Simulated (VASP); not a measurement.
Here is a VASP 6.6.1 calculation.

File INCAR:

```
ALGO     = Normal         # electronic algorithm
EDIFF    = 1E-6           # SCF threshold, eV
ENCUT    = 520            # plane-wave cutoff, eV
GGA      = PS             # functional
ISIF     = 2              # what is computed and relaxed
ISMEAR   = -1             # smearing method
LASPH    = T              # aspherical terms in the spheres
LCHARG   = F              # write CHGCAR
LREAL    = F              # projectors in reciprocal space
LWAVE    = F              # write WAVECAR
NBANDS   = 18             # bands
NELM     = 80             # most SCF steps
PREC     = Accurate       # precision mode
SIGMA    = 0.05           # smearing width, eV
```

The input KPOINTS:

```
k-points
0
Gamma
  11 11 9
```

POSCAR

```
HgPd
1.0
    3.0096166926      0.0000000000      0.0000000000
    0.0000000000      3.0096166926      0.0000000000
    0.0000000000      0.0000000000      3.6672207299
Hg Pd
1 1
Direct
    0.0000000000      0.0000000000      0.0000000000
    0.5000000000      0.5000000000      0.5000000000
```

Potentials or basis: VASP PAW PBE potentials, release 64 (Hg, Pd).

The run is started by

```console
$ cat potpaw_PBE.64/Hg/POTCAR potpaw_PBE.64/Pd/POTCAR > POTCAR
$ mpirun -np 1 vasp_std > vasp.out
```

Question: Estimate the band gap on the k mesh.

Answer: Zero (bands 11 and 12 overlap by 3.42 eV).

Question: Estimate the pressure.

Answer: 4.3 GPa.

Stress tensor (GPa, compression positive):
```
4.04 0.00 0.00
0.00 4.04 0.00
0.00 0.00 4.89
```

Caveat: the cell stands under pressure; the PAW data sets were made with another functional, which shifts forces and pressure a little; spin-orbit coupling is left out, which moves the levels of the heavy elements.

The PBEsol single point behind this (2 atoms in its input) took 15 s (wall time) on one MPI rank of Intel Xeon 6975P-C (Granite Rapids). The host was shared, so the time is rough.
